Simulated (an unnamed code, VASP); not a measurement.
# HfS2: VASP beside the unnamed code, part 2 of 2

Aim: how closely do two programs agree when they are given the same cell, functional and k mesh? The cell is taken from a series of VASP runs on this material, whose earlier steps may have relaxed, scaled or displaced it; both programs get it as it stands.

VASP 6.6.1 and the unnamed code.

So far: The structure; the unnamed code: band structure, HSE06.

### Step 3. VASP: band structure, HSE06

Level of this step: HSE06; plane waves and PAW (Hf_pv, S) (VASP).

The same cell, functional, mesh and smearing now go to VASP, with its own data sets and cutoff.

Lines of VASP's logs that name or quote its potential files are left out.

The run reads the wave functions of an earlier VASP run, which isn't shown here.

INCAR

```
SYSTEM = HfS2
PREC = Accurate
ENCUT = 350
EDIFF = 1E-06
NELM = 100
ISMEAR = 0
SIGMA = 0.03
LREAL = .FALSE.
ALGO = Normal
LHFCALC = .TRUE.
AEXX = 0.25
GGA = PE
HFSCREEN = 0.2
LASPH = .TRUE.
NBANDS = 17
PRECFOCK = Fast
LORBIT = 11
LWAVE = .FALSE.
LCHARG = .FALSE.
KPAR = 4
```

POSCAR

```
HfS2
1.0
    3.6349998516      0.0000000000      0.0000000000
   -1.8174999258      3.1480022142      0.0000000000
    0.0000000000      0.0000000000      5.8370000000
Hf S
1 2
Direct
    0.0000000000      0.0000000000      0.0000000000
    0.3333333333      0.6666666667      0.2360479500
    0.6666666667      0.3333333333      0.7639520500
```

KPOINTS

```
Automatic mesh
0
Gamma
5 5 3
0 0 0
```

KPOINTS_OPT

```
Line mode
10
Line-mode
Reciprocal
  0.00000000   0.00000000   0.00000000 GAMMA
  0.50000000   0.00000000   0.00000000 M

  0.50000000   0.00000000   0.00000000 M
  0.33333333   0.33333333   0.00000000 K

  0.33333333   0.33333333   0.00000000 K
  0.00000000   0.00000000   0.00000000 GAMMA

  0.00000000   0.00000000   0.00000000 GAMMA
  0.00000000   0.00000000   0.50000000 A

  0.00000000   0.00000000   0.50000000 A
  0.50000000   0.00000000   0.50000000 L

  0.50000000   0.00000000   0.50000000 L
  0.33333333   0.33333333   0.50000000 H

  0.33333333   0.33333333   0.50000000 H
  0.00000000   0.00000000   0.50000000 A

  0.50000000   0.00000000   0.50000000 L
  0.50000000   0.00000000   0.00000000 M

  0.33333333   0.33333333   0.00000000 K
  0.33333333   0.33333333   0.50000000 H
```

PAW data sets: Hf_pv and S (PBE family, release 64).

On the command line:

```
$ mpirun -np 4 vasp_std
```

Numbers of over 12 decimals in the logs are rounded to 6 here.

The program printed:

```text
[banner, memory and clock lines left out]
running    4 mpi-ranks, on    1 nodes
 distrk:  each k-point on    1 cores,    4 groups
 distr:  one band on    1 cores,    1 groups

 POSCAR found type information on POSCAR HfS
 POSCAR found :  2 types and       3 ions
 LDA part: xc-table for (Slater+PW92), standard interpolation
 found WAVECAR, reading the header
 POSCAR, INCAR and KPOINTS ok, starting setup
 FFT: planning ... GRIDC
 FFT: planning ... GRID_SOFT
 FFT: planning ... GRID
 reading WAVECAR
 the WAVECAR file was read successfully
 initial charge from wavefunction
 entering main loop
       N       E                     dE             d eps       ncg     rms          rms(c)
DAV:   1    -0.269820579977E+02   -0.26982E+02   -0.16180E+00   424   0.765E+00    0.359E+00
DAV:   2    -0.269685565220E+02    0.13501E-01   -0.84186E-02   459   0.191E+00    0.313E+00
DAV:   3    -0.269644432502E+02    0.41133E-02   -0.34895E-02   446   0.992E-01    0.268E+00
DAV:   4    -0.269646986281E+02   -0.25538E-03   -0.34770E-03   528   0.326E-01    0.180E+00
DAV:   5    -0.269642225921E+02    0.47604E-03   -0.64304E-04   516   0.158E-01    0.101E+00
DAV:   6    -0.269641652753E+02    0.57317E-04   -0.33486E-04   521   0.102E-01    0.521E-01
DAV:   7    -0.269641459891E+02    0.19286E-04   -0.20760E-05   532   0.340E-02    0.294E-01
DAV:   8    -0.269641378983E+02    0.80908E-05   -0.78032E-06   523   0.204E-02    0.174E-01
DAV:   9    -0.269641361692E+02    0.17291E-05   -0.28669E-06   510   0.125E-02    0.102E-01
DAV:  10    -0.269641357926E+02    0.37658E-06   -0.62847E-07   291   0.653E-03
   1 F= -.26964136E+02 E0= -.26964136E+02  d E =-.287336E-28
 Start KPOINTS_OPT (optional k-point list driver)
k-point batch [1-12\90]
       N       E                     dE             ncg
DAV:   1    -0.125632274624E+04   -0.52464E+04      408
DAV:   2    -0.253811047248E+04   -0.12818E+04      535
DAV:   3    -0.265095839386E+04   -0.11285E+03      522
DAV:   4    -0.265389172856E+04   -0.29333E+01      546
DAV:   5    -0.265396945802E+04   -0.77729E-01      539
DAV:   6    -0.265397200380E+04   -0.25458E-02      526
DAV:   7    -0.265397209737E+04   -0.93570E-04      519
DAV:   8    -0.265397210122E+04   -0.38530E-05      447
DAV:   9    -0.265397210142E+04   -0.20071E-06      416
[...]
k-point batch [85-90\90]
       N       E                     dE             ncg
DAV:   1     0.340744476294E+04   -0.46905E+04      204
DAV:   2     0.276166374569E+04   -0.64578E+03      258
DAV:   3     0.271366551399E+04   -0.47998E+02      278
DAV:   4     0.271275748707E+04   -0.90803E+00      263
DAV:   5     0.271274487842E+04   -0.12609E-01      262
DAV:   6     0.271274459946E+04   -0.27896E-03      259
DAV:   7     0.271274459203E+04   -0.74258E-05      258
DAV:   8     0.271274459180E+04   -0.23226E-06      210
```

Parts of OUTCAR (step 3):

```text
ion  position               nearest neighbor table
   1  0.000  0.000  0.000-   2 2.51   3 2.51   2 2.51   3 2.51   3 2.51   2 2.51
   2  0.333  0.667  0.236-   1 2.51   1 2.51   1 2.51
   3  0.667  0.333  0.764-   1 2.51   1 2.51   1 2.51

  LATTYP: Found a hexagonal cell.
 ALAT       =     3.6349998516
 C/A-ratio  =     1.6057772320

 Subroutine GETGRP returns: Found 12 space group operations
 (whereof 12 operations were pure point group operations)

The static configuration has the point symmetry D_3d.

 Found     12 irreducible k-points:

   k-points           NKPTS =     12   k-points in BZ     NKDIM =     75   number of bands    NBANDS=     17

   dimension x,y,z NGX =    24 NGY =   24 NGZ =   36
   dimension x,y,z NGXF=    48 NGYF=   48 NGZF=   72

   ENCUT  =  350.0 eV  25.72 Ry    5.07 a.u.   5.54  5.54  8.90*2*pi/ulx,y,z

   NELECT =      22.0000    total number of electrons

 k-points in reciprocal lattice and weights: Automatic mesh
   0.00000000  0.00000000  0.00000000       0.013
   0.20000000  0.00000000  0.00000000       0.080
   0.40000000  0.00000000  0.00000000       0.080
   0.20000000  0.20000000  0.00000000       0.080
   0.40000000  0.20000000  0.00000000       0.080
   0.00000000  0.00000000  0.33333333       0.027
   0.20000000  0.00000000  0.33333333       0.080
   0.00000000  0.20000000  0.33333333       0.080
   0.40000000  0.00000000  0.33333333       0.080
   0.00000000  0.40000000  0.33333333       0.080
   0.20000000  0.20000000  0.33333333       0.160
   0.40000000  0.20000000  0.33333333       0.160

  exchange ACFDT corr.  =         0.00000000  see jH, gK, PRB 81, 115126

 average (electrostatic) potential at core
       1 -34.8477       2 -83.5519       3 -83.5519

 E-fermi :   2.9612

 k-point     1 :       0.0000    0.0000    0.0000
  band No.  band energies     occupation
    ...
      7      -0.6758      2.00000
      8      -0.6758      2.00000
      9       2.5697      2.00000
     10       2.5697      2.00000
     11       2.7341      2.00000
     12       5.5638      0.00000
     13       5.5638      0.00000
     14       6.5575      0.00000
     15       9.4691      0.00000
     16       9.5182      0.00000
    ...

 k-point     2 :       0.2000    0.0000    0.0000
  band No.  band energies     occupation
    ...
      7      -1.0092      2.00000
      8      -0.4233      2.00000
      9       0.4030      2.00000
     10       1.7307      2.00000
     11       2.5955      2.00000
     12       5.4370      0.00000
     13       6.6513      0.00000
     14       7.1526      0.00000
     15       8.9857      0.00000
     16       9.4817      0.00000
    ...

 k-point     3 :       0.4000    0.0000    0.0000
  band No.  band energies     occupation
    ...
      7      -0.7195      2.00000
      8      -0.3481      2.00000
      9      -0.1978      2.00000
     10       1.1303      2.00000
     11       1.1401      2.00000
     12       4.9618      0.00000
     13       7.6556      0.00000
     14       7.8476      0.00000
     15       9.8737      0.00000
     16      10.3649      0.00000
    ...

  energy-cutoff  :      350.00
  volume of cell :       66.79
      direct lattice vectors                 reciprocal lattice vectors
     3.634999852  0.000000000  0.000000000     0.275103175  0.158830892  0.000000000
    -1.817499926  3.148002214  0.000000000     0.000000000  0.317661784  0.000000000
     0.000000000  0.000000000  5.837000000     0.000000000  0.000000000  0.171320884

 POSITION                                       TOTAL-FORCE (eV/Angst)
 -----------------------------------------------------------------------------------
      0.00000      0.00000      0.00000         0.000000     -0.000000      0.000000
     -0.00000      2.09867      1.37781        -0.000000      0.000000      0.558037
      1.81750      1.04933      4.45919         0.000000     -0.000000     -0.558037
 -----------------------------------------------------------------------------------
    total drift:                               -0.000001      0.000000     -0.000000

  FREE ENERGIE OF THE ION-ELECTRON SYSTEM (eV)
  ---------------------------------------------------
  free  energy   TOTEN  =       -26.9641357926 eV

  energy  without entropy=      -26.9641357926  energy(sigma->0) =      -26.96413579

 total charge
# of ion       s       p       d       tot
------------------------------------------
    1        0.325   6.590   1.405   8.320
    2        1.334   2.479   0.000   3.813
    3        1.334   2.479   0.000   3.813
--------------------------------------------------
tot          2.992  11.548   1.405  15.945

[... 3 further parts left out ...]
```

Harder data sets than Hf_pv exist (the GW ones), and pressures, volumes and forces can shift noticeably with them.

### Step 4. Side by side

Known differences besides the potentials themselves: exact exchange at q = 0 is treated differently, which shows on coarse meshes; VASP keeps PBE cores, the unnamed code makes them for the functional; the data sets hold 38 valence electrons in the unnamed code (default PAW (the set named soft_2) files) and 22 in VASP; the cutoff is 420 eV in the unnamed code and 350 eV in VASP; VASP takes a coarser grid for exact exchange (PRECFOCK = Fast). Total energies have different zeros and are not compared.

Compared:

```csv
quantity,unnamed code,VASP,difference
gap over the path points (eV),2.011,1.989,+0.021
```

Forces (eV/Å; atoms numbered as in POSCAR):

```csv
atom,"unnamed code x, y, z","VASP x, y, z"
Hf1,"0.000, 0.000, 0.000","0.000, 0.000, 0.000"
S2,"0.000, 0.000, 0.705","0.000, 0.000, 0.558"
S3,"0.000, 0.000, -0.705","0.000, 0.000, -0.558"
```

Levels at points of the path, from each program's valence-band top (eV; 4 filled, then empty):

```csv
k (reciprocal lattice),unnamed code,VASP
0.000 0.000 0.000,-3.47 -0.21 -0.21 -0.04 2.82 2.82 3.82,-3.45 -0.21 -0.21 -0.04 2.79 2.79 3.78
0.111 0.000 0.000,-3.38 -1.11 -0.56 0.00 2.86 3.26 4.03,-3.36 -1.11 -0.56 0.00 2.83 3.23 3.99
0.444 0.000 0.000,-2.99 -2.90 -1.95 -1.67 2.16 5.04 5.04,-2.98 -2.90 -1.95 -1.66 2.14 5.00 5.00
0.389 0.222 0.000,-3.42 -2.60 -2.46 -1.89 3.28 4.64 4.84,-3.41 -2.59 -2.46 -1.88 3.25 4.61 4.80
0.185 0.185 0.000,-3.65 -2.94 -2.12 -0.80 3.18 3.91 5.27,-3.64 -2.93 -2.12 -0.80 3.15 3.89 5.22
0.000 0.000 0.111,-3.46 -0.25 -0.22 -0.22 2.81 2.81 3.87,-3.45 -0.25 -0.22 -0.22 2.78 2.78 3.83
0.000 0.000 0.500,-3.43 -1.91 -0.33 -0.33 2.77 2.77 4.05,-3.42 -1.91 -0.33 -0.33 2.74 2.74 4.00
0.444 0.000 0.500,-3.13 -2.54 -1.45 -1.07 2.03 5.04 5.06,-3.12 -2.53 -1.44 -1.07 2.01 4.99 5.01
0.500 0.000 0.500,-3.14 -2.61 -1.44 -1.04 2.01 5.07 5.07,-3.13 -2.60 -1.43 -1.05 1.99 5.02 5.03
0.389 0.222 0.500,-3.40 -2.72 -2.11 -1.63 3.20 4.59 4.86,-3.39 -2.71 -2.11 -1.63 3.17 4.55 4.82
```

The forces differ by 69 meV/Å r.m.s., which is 26.3 % of the r.m.s. force of 0.26 eV/Å (both taken over all components). Among the levels compared at these points, filled levels agree within 19 meV and empty ones within 51 meV.

### Step 5. Other set-ups

Further runs change the set-up of one program: the unnamed code's method, potentials or start, or VASP's data sets, cutoff or form of LDA. The table gives the unnamed code less VASP for each quantity, since a change that brings one quantity closer may part another.

```csv
run,r.m.s. force difference (meV/Å),gap over the path points (eV)
as above,69,0.021
cores kept as stored,66,0.024
The unnamed code's larger PAW set (cutoff 620 eV),71,0.016
norm-conserving potentials (cutoff 789 eV),87,0.057
```

Wall times of the further runs, in the table's order: the unnamed code 32 s, the unnamed code 2.1 min and the unnamed code 36 s, on 4 threads of Arm Neoverse V2, shared host.

### Step 6. Summary of results

```json
{"r.m.s. force difference (band structure, HSE06)": "26 % of the r.m.s. force"}
```

The r.m.s. force difference is 26 % of the r.m.s. force (band structure, HSE06), beyond the 3 % picked in this series as the mark of a large difference. Band structure, HSE06, norm-conserving potentials (cutoff 789 eV): r.m.s. force difference goes from 69 to 87 meV/Å; the difference in gap over the path points goes from 0.021 to 0.057 eV. How closely two codes agree says nothing of how well the functional describes the real material.

[Lines on the potential files, build, host, timing and source positions are cut from VASP's logs without a mark.]

[Logs are printed without paths, hosts, clocks, repeated set-up lines and the standing remarks that a program may print on its own settings, such as how far it seeks lower states.]

[Hosts, paths, dates, database ids (printed as entryN), source tags and the programs' standing remarks are cut or masked in the printed files.]
